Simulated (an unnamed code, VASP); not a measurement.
# Cu2O in two plane-wave programs, part 2 of 2

Wanted: the spread between two codes on one cell, functional and k mesh. The structure shown is the end of the VASP relaxation below.

VASP 6.6.1 and the unnamed code.

So far: The structure; VASP: relaxation, PBE.

## 3. The unnamed code: single point, PBE

Level of this step: the unnamed code beside VASP: Kohn-Sham DFT, plane waves, PBE (unnamed code).

The unnamed code runs on its default PAW (the set named soft_2) files.

The same cell, functional, mesh and smearing now go to the unnamed code, which takes its cutoff from its data sets.

input.yaml

```yaml
crystal:
  lattice:
    - [6.02454978, 0.0, 0.0]
    - [-3.01227489, 5.21741315, 0.0]
    - [0.0, 0.0, 24.14878037]
  atoms:
    - { symbol: O, position: [0.33333333, 0.66666667, 0.34246036] }
    - { symbol: O, position: [0.66666667, 0.33333333, 0.39338451] }
    - { symbol: O, position: [0.0, 0.0, 0.44430866] }
    - { symbol: O, position: [0.33333333, 0.66666667, 0.49839285] }
    - { symbol: O, position: [0.66666667, 0.33333333, 0.55126884] }
    - { symbol: O, position: [0.0, 0.0, 0.60561165] }
    - { symbol: Cu, position: [0.0, 0.0, 0.36792243] }
    - { symbol: Cu, position: [0.5, 0.5, 0.36792243] }
    - { symbol: Cu, position: [0.0, 0.5, 0.36792243] }
    - { symbol: Cu, position: [0.5, 0.0, 0.36792243] }
    - { symbol: Cu, position: [0.66666667, 0.33333333, 0.47246533] }
    - { symbol: Cu, position: [0.16602974, 0.83397026, 0.47221699] }
    - { symbol: Cu, position: [0.66794052, 0.83397026, 0.47221699] }
    - { symbol: Cu, position: [0.16602974, 0.33205948, 0.47221699] }
    - { symbol: Cu, position: [0.33333333, 0.66666667, 0.57722376] }
    - { symbol: Cu, position: [0.83868437, 0.16131563, 0.57501682] }
    - { symbol: Cu, position: [0.32263124, 0.16131563, 0.57501682] }
    - { symbol: Cu, position: [0.83868437, 0.67736876, 0.57501682] }
hamiltonian:
  xc: pbe
  pseudopotentials: { kind: paw }
kpoints:
  mp_grid: { grid: [3, 3, 1] }
scf:
  occupations: { method: gaussian, width: 0.05 }
  n_extra_bands: 8
efield:
  axis: 3
  dipole_correction: true
  ramp_width: 0.04
output:
  forces: true
  eigenvalues: true
```

The run is started by

```
$ dft run input.yaml --threads 8 --pin off --max-ram 18432MiB --backend cpu --events-out ev --progress --plain --runs-dir out
```

Numbers of over 12 decimals in the logs are rounded to 6 here.

The log of the run:

```text
scf.n_extra_bands = 8 over 132 filled bands (N_el = 264.0): the run solves 140 bands
Engine: dft, aarch64-unknown-linux-gnu
Pseudopotentials: kind: paw
Pseudopotential: O, paw, valence charge 6, recommended cutoff 420 eV (normal), O.paw
Pseudopotential: Cu, paw, valence charge 19, recommended cutoff 420 eV (normal), Cu.paw
Functional definition: PBE
  parameter kappa = 0.804
  parameter beta = 0.066725
  exchange = pbe_x(kappa = kappa, mu = beta*pi^2/3)
  correlation = pbe_c(beta = beta)
Crystal: 18 atoms, lattice volume = 759.058 Å³
Basis set: ecut = 420 eV, 14799 PW (Γ), exchange–correlation on 90×90×324 points (8 copies of the dense FFT grid, shifted against one another)
Bands: 140, of which v1, the nominal top of the filled ones, is band 132 counted from 1 (131 counted from 0)
Symmetry: 6 space group operations
Space group: P3m1 (ITA 156), of the structure as read, at distance tolerance 9.1e-5 Å
k-points: 3 of 9 (time reversal used)
Non-local potential: O, projectors of the file, l = 0: 2, l = 1: 2, l = 2: 1
Non-local potential: Cu, projectors of the file, l = 0: 3, l = 1: 2, l = 2: 3, l = 3: 1
PAW form: soft (Blöchl's): semilocal exchange-correlation on the pseudo side does not see the compensation charge
PAW one-centre angular grid: O, 110 points (default); XC on 64 Gauss nodes
PAW one-centre angular grid: Cu, 590 points (default); XC on 64 Gauss nodes
Initial density: superposition of atomic densities (neutral atoms: chi_scale 0, normalization atom), corrected by the library's trained network
Initial wavefunctions: pseudopotential atomic-orbital guess
Functional: x = pbe(κ = 0.804, μ = 0.219515), c = pbe(β = 0.066725)
SCF iter   1: F=—  HF=-82895.952705 eV  |F-HF|=—  |Δ(HF+E_count)|=         —  Δρ=4.92e-3  dr2=2.02e-1  ethr=1.77e-3  p=-0.022 e·Å  D=-5.25e-3 V/Å  ΔV_dip=0.13 eV  dr2_dipole=2.00e-3  V_vac-E_F(+/−)=4.84/4.72 eV  ⟨swp⟩=6.0  Hψ=1748  notcnv=0
efield: sawtooth ramp at fractional position 0.9540 (placed from the atoms, in the widest stretch of the axis that holds none; the zero of the levels goes with the place), width 0.0400; the density the first Hamiltonian is built on has a dipole p = -0.022 e·Å; the dipole correction subtracts the counter field D = -5.25e-3 V/Å, which shifts the + side's vacuum level by +0.13 eV against the − side's; the planar-averaged density in the ramp window peaks in size at 5.8e-6 e/Å³
preconditioner: auto → Resta (q_TF=auto, 2.288 Å⁻¹)  ε∞=9.5  [insulator: Δε(μ)=0.701 eV  Ē_g=5.994 eV  σ=0.050 eV  W_gap=1.00  n_scr=148 (ndim 8)  ℏωp=17.5 eV  f_vac=0.656  D(μ)=0.00/eV (n_scr^D=0)  ε∞_Penn≈9.5  vacuum switching on, ρ_ref=2.6e-3 e/Å³]
SCF iter   2: F=—  HF=-82895.973666 eV  |F-HF|=—  |Δ(HF+E_count)|=   2.10e-2  Δρ=6.94e-3  dr2=2.42e-1  ethr=7.67e-5  p=-0.014 e·Å  D=-3.33e-3 V/Å  ΔV_dip=0.08 eV  dr2_dipole=1.50e-6  V_vac-E_F(+/−)=4.73/4.65 eV  ⟨swp⟩=2.0  Hψ=774  notcnv=0  defer=5
SCF iter   3: F=—  HF=-82895.943222 eV  |F-HF|=—  |Δ(HF+E_count)|=   3.04e-2  Δρ=2.51e-3  dr2=5.18e-2  ethr=7.67e-5  p=-0.014 e·Å  D=-3.27e-3 V/Å  ΔV_dip=0.08 eV  dr2_dipole=2.19e-4  V_vac-E_F(+/−)=4.73/4.65 eV  ⟨swp⟩=2.3  Hψ=632  notcnv=0  defer=5
SCF iter   4: F=—  HF=-82895.939427 eV  |F-HF|=—  |Δ(HF+E_count)|=   3.79e-3  Δρ=1.20e-3  dr2=1.13e-2  ethr=1.96e-5  p=-0.011 e·Å  D=-2.57e-3 V/Å  ΔV_dip=0.06 eV  dr2_dipole=6.56e-5  V_vac-E_F(+/−)=4.70/4.64 eV  ⟨swp⟩=2.3  Hψ=643  notcnv=0  defer=5
SCF iter   5: F=—  HF=-82895.938096 eV  |F-HF|=—  |Δ(HF+E_count)|=   1.33e-3  Δρ=5.09e-4  dr2=2.27e-3  ethr=4.30e-6  p=-0.009 e·Å  D=-2.11e-3 V/Å  ΔV_dip=0.05 eV  dr2_dipole=2.39e-6  V_vac-E_F(+/−)=4.66/4.61 eV  ⟨swp⟩=2.0  Hψ=835  notcnv=0  defer=5
SCF iter   6: F=—  HF=-82895.938169 eV  |F-HF|=—  |Δ(HF+E_count)|=   7.31e-5  Δρ=3.66e-4  dr2=1.14e-3  ethr=8.59e-7  p=-0.008 e·Å  D=-1.91e-3 V/Å  ΔV_dip=0.05 eV  dr2_dipole=1.53e-9  V_vac-E_F(+/−)=4.65/4.60 eV  ⟨swp⟩=2.0  Hψ=634  notcnv=0  defer=5
SCF iter   7: F=—  HF=-82895.938218 eV  |F-HF|=—  |Δ(HF+E_count)|=   4.84e-5  Δρ=2.91e-4  dr2=5.85e-4  ethr=4.30e-7  p=-0.007 e·Å  D=-1.74e-3 V/Å  ΔV_dip=0.04 eV  dr2_dipole=4.96e-7  V_vac-E_F(+/−)=4.63/4.59 eV  ⟨swp⟩=2.0  Hψ=649  notcnv=0  defer=5
SCF iter   8: F=—  HF=-82895.938145 eV  |F-HF|=—  |Δ(HF+E_count)|=   7.32e-5  Δρ=1.18e-4  dr2=1.37e-4  ethr=2.22e-7  p=-0.007 e·Å  D=-1.68e-3 V/Å  ΔV_dip=0.04 eV  dr2_dipole=2.15e-7  V_vac-E_F(+/−)=4.63/4.59 eV  ⟨swp⟩=2.0  Hψ=649  notcnv=0  defer=5
SCF iter   9: F=—  HF=-82895.938161 eV  |F-HF|=—  |Δ(HF+E_count)|=   1.68e-5  Δρ=2.03e-4  dr2=2.37e-4  ethr=5.21e-8  p=-0.007 e·Å  D=-1.56e-3 V/Å  ΔV_dip=0.04 eV  dr2_dipole=6.39e-8  V_vac-E_F(+/−)=4.62/4.58 eV  ⟨swp⟩=2.0  Hψ=704  notcnv=0  defer=5
SCF iter  10: F=—  HF=-82895.938112 eV  |F-HF|=—  |Δ(HF+E_count)|=   4.90e-5  Δρ=9.29e-5  dr2=6.62e-5  ethr=5.21e-8  p=-0.007 e·Å  D=-1.59e-3 V/Å  ΔV_dip=0.04 eV  dr2_dipole=6.62e-8  V_vac-E_F(+/−)=4.62/4.58 eV  ⟨swp⟩=2.0  Hψ=781  notcnv=0  defer=5
SCF iter  11: F=—  HF=-82895.938810 eV  |F-HF|=—  |Δ(HF+E_count)|=   6.97e-4  Δρ=4.16e-5  dr2=1.74e-5  ethr=2.51e-8  p=-0.007 e·Å  D=-1.55e-3 V/Å  ΔV_dip=0.04 eV  dr2_dipole=4.69e-8  V_vac-E_F(+/−)=4.61/4.57 eV  ⟨swp⟩=2.0  Hψ=781  notcnv=0  defer=5
SCF iter  12: F=—  HF=-82895.938802 eV  |F-HF|=—  |Δ(HF+E_count)|=   8.01e-6  Δρ=3.07e-5  dr2=6.79e-6  ethr=6.58e-9  p=-0.006 e·Å  D=-1.51e-3 V/Å  ΔV_dip=0.04 eV  dr2_dipole=6.12e-10  V_vac-E_F(+/−)=4.61/4.57 eV  ⟨swp⟩=2.0  Hψ=655  notcnv=0  defer=5
SCF iter  13: F=—  HF=-82895.938798 eV  |F-HF|=—  |Δ(HF+E_count)|=   4.14e-6  Δρ=1.92e-5  dr2=2.71e-6  ethr=2.57e-9  p=-0.006 e·Å  D=-1.50e-3 V/Å  ΔV_dip=0.04 eV  dr2_dipole=1.48e-9  V_vac-E_F(+/−)=4.61/4.57 eV  ⟨swp⟩=2.0  Hψ=602  notcnv=0  defer=5
SCF iter  14: F=—  HF=-82895.938798 eV  |F-HF|=—  |Δ(HF+E_count)|=   5.70e-7  Δρ=9.77e-6  dr2=8.86e-7  ethr=1.03e-9  p=-0.006 e·Å  D=-1.50e-3 V/Å  ΔV_dip=0.04 eV  dr2_dipole=2.58e-10  V_vac-E_F(+/−)=4.61/4.57 eV  ⟨swp⟩=2.0  Hψ=616  notcnv=0  defer=5
SCF iter  15: F=—  HF=-82895.938799 eV  |F-HF|=—  |Δ(HF+E_count)|=   2.62e-7  Δρ=1.28e-5  dr2=9.54e-7  ethr=3.36e-10  p=-0.006 e·Å  D=-1.50e-3 V/Å  ΔV_dip=0.04 eV  dr2_dipole=6.36e-10  V_vac-E_F(+/−)=4.61/4.57 eV  ⟨swp⟩=2.0  Hψ=655  notcnv=0  defer=5
SCF iter  16: F=-82895.938799 eV  HF=-82895.938799 eV  |F-HF|=8.79e-8  |Δ(HF+E_count)|=   1.23e-8  Δρ=3.04e-6  dr2=8.17e-8  ethr=3.79e-11  p=-0.006 e·Å  D=-1.49e-3 V/Å  ΔV_dip=0.04 eV  dr2_dipole=3.54e-10  V_vac-E_F(+/−)=4.61/4.57 eV  ⟨swp⟩=8.3  Hψ=1728  notcnv=0
SCF 1 converged in 16 iterations: F = -82895.938799 eV  dr2 = 8.17e-8
  greatest PAW one-centre occupation: 1.000 electrons in one spin orbital (limit 2), on the Cu atom at site 14 (counted from 0), in its partial waves of l = 0
SCF converged after 16 iterations
Free energy (F): -82895.938799 eV
Harris-Foulkes:  -82895.938799 eV  (|F-HF|=8.79e-8)
Internal energy: -82895.938799 eV  (E = F + TS)
E sigma→0 (E₀):  -82895.938799 eV
Fermi energy:    0.213505 eV
Dipole field:    D = -0.001508 V/Å  (p = -0.006325 e·Å, saw-weighted, corrected)
Work function:   Φ+ = 4.6055 eV   Φ− = 4.5691 eV
Levels:          The Fermi level and band energies are counted from a zero that moves with the ramp; work functions are not
--- Per-component energies (eV) ---
  E_band       = -8319.634592
  E_kinetic    = 4621.647699
  E_local      = -456277.466040  (includes V_loc(G=0)·N_el)
  E_nonlocal   = 5038.749429
  E_hartree    = 222970.006379
  E_xc         = -1487.822741
  E_vxc        = -1911.502345  (∫ρ·V_xc dr)
  E_paw        = -20955.408702  (= ΣΔE_a)
  E_vpaw       = -5731.059170  (= ΣTr[D̂ρ^β])
  E_aug_tail   = 0.017241  (compensation charges beyond the density's cutoff)
  E_efield     = 0.000005  (sawtooth field / dipole correction)
  E_vefield    = -0.019450  (∫n·V_field dr)
  E_ewald      = 163194.337931
  E_smearing   = -0.000000  (= −TS)
  E_closure    = 0.000000  (closes the sum)
  Σ components = -82895.938799   (vs F -82895.938799, Δ=0.00e0)
--- Forces (eV/Å), atoms counted from 1 ---
  atom   1  O      0.00000000    -0.00000000    -0.11443099
  atom   2  O      0.00000000     0.00000000     0.13210173
  atom   3  O      0.00000000    -0.00000000     0.69930251
  atom   4  O      0.00000000     0.00000000    -0.03331961
  atom   5  O      0.00000000    -0.00000000     0.00963742
  atom   6  O      0.00000000     0.00000000    -0.11856282
  atom   7  Cu    -0.00000000     0.00000000    -0.55251039
  atom   8  Cu    -0.58663057     0.33869132     0.01502366
  atom   9  Cu     0.58663057     0.33869132     0.01502366
  atom  10  Cu     0.00000000    -0.67738263     0.01502366
  atom  11  Cu     0.00000000    -0.00000000     0.01296140
  atom  12  Cu     0.01634114    -0.00943456     0.00132244
  atom  13  Cu    -0.01634114    -0.00943456     0.00132244
  atom  14  Cu     0.00000000     0.01886912     0.00132244
  atom  15  Cu    -0.00000000    -0.00000000    -0.09487960
  atom  16  Cu     0.02474393    -0.01428591     0.00353491
  atom  17  Cu    -0.02474393    -0.01428591     0.00353491
  atom  18  Cu     0.00000000     0.02857182     0.00353491
  max |Σ_I F_I| component: 5.73e-5 eV/Å
--- Band table (eV) ---
  k-point 0: bands = [... 128 lower, -0.5079, -0.2135, -0.2135, -0.0692, 0.4962, 0.7423, 1.9838, 1.9838, ... 4 higher]
  k-point 1: bands = [... 128 lower, -0.5448, -0.4343, -0.3264, -0.2187, 0.7837, 0.8461, 1.9391, 2.0555, ... 4 higher]
  k-point 2: bands = [... 128 lower, -0.5367, -0.4643, -0.4079, -0.3130, 0.9515, 0.9957, 2.0845, 2.6259, ... 4 higher]
```

Elapsed: 16 s, on 8 threads of Arm Neoverse N1, shared host; peak memory 1.7 GiB.

## 4. Side by side

Known differences besides the potentials themselves: the data sets hold 264 valence electrons in the unnamed code (default PAW (the set named soft_2) files) and 168 in VASP; the cutoff is 420 eV in the unnamed code and 400 eV in VASP (PREC = Normal, projectors in real space); VASP leaves aspherical gradient terms in its spheres out (LASPH is not set), the unnamed code keeps them. Total energies have different zeros and are not compared.

Both answers:

| quantity | unnamed code | VASP | difference |
| --- | --- | --- | --- |
| gap on the k mesh (eV) | 0.565 | 0.547 | +0.018 |

Forces on 9 of the 18 atoms, those with the largest forces and the largest differences (eV/Å; atoms numbered as in POSCAR):

| atom | unnamed code x, y, z | VASP x, y, z |
| --- | --- | --- |
| O1 | 0.000, 0.000, -0.114 | 0.000, 0.000, -0.191 |
| O2 | 0.000, 0.000, 0.132 | 0.000, 0.000, 0.184 |
| O3 | 0.000, 0.000, 0.699 | 0.000, 0.000, 0.687 |
| O6 | 0.000, 0.000, -0.119 | 0.000, 0.000, 0.021 |
| Cu7 | 0.000, 0.000, -0.553 | 0.000, 0.000, -0.653 |
| Cu8 | -0.587, 0.339, 0.015 | -0.584, 0.337, -0.004 |
| Cu9 | 0.587, 0.339, 0.015 | 0.584, 0.337, -0.004 |
| Cu10 | 0.000, -0.677, 0.015 | 0.000, -0.675, -0.004 |
| Cu15 | 0.000, 0.000, -0.095 | 0.000, 0.000, -0.017 |

The forces differ by 30 meV/Å r.m.s., which is 14.5 % of the r.m.s. force of 0.21 eV/Å (both taken over all components, held atoms included). A gap on the mesh is an upper bound, since the band edges may lie between its points.

## 5. Further runs

Further runs change the set-up of one program: the unnamed code's method, potentials or start, or VASP's data sets, cutoff or form of LDA. The table gives the unnamed code less VASP for each quantity, since a change that brings one quantity closer may part another.

| run | r.m.s. force difference (meV/Å) | gap on the k mesh (eV) |
| --- | --- | --- |
| as above | 30 | 0.018 |
| unnamed code's larger PAW set (cutoff 1050 eV) | 30 | 0.021 |
| norm-conserving potentials (cutoff 1252 eV) | 23 | 0.012 |

## 6. Results

- r.m.s. force difference (single point, PBE): 15 % of the r.m.s. force

What this shows: The r.m.s. force difference is 15 % of the r.m.s. force (single point, PBE), beyond the 3 % picked in this series as the mark of a large difference. Single point, PBE, norm-conserving potentials (cutoff 1252 eV): the difference in gap on the k mesh goes from 0.018 to 0.012 eV. Such differences can come from data sets, numerical settings and the points named under the comparisons, not from the functional's error against experiment.

[Lines on the potential files, build, host, timing and source positions are cut from VASP's logs without a mark.]

[Logs are printed without paths, hosts, clocks, repeated set-up lines and the standing remarks that a program may print on its own settings, such as how far it seeks lower states.]

[Hosts, paths, dates, database ids (printed as entryN), source tags and the programs' standing remarks are cut or masked in the printed files.]
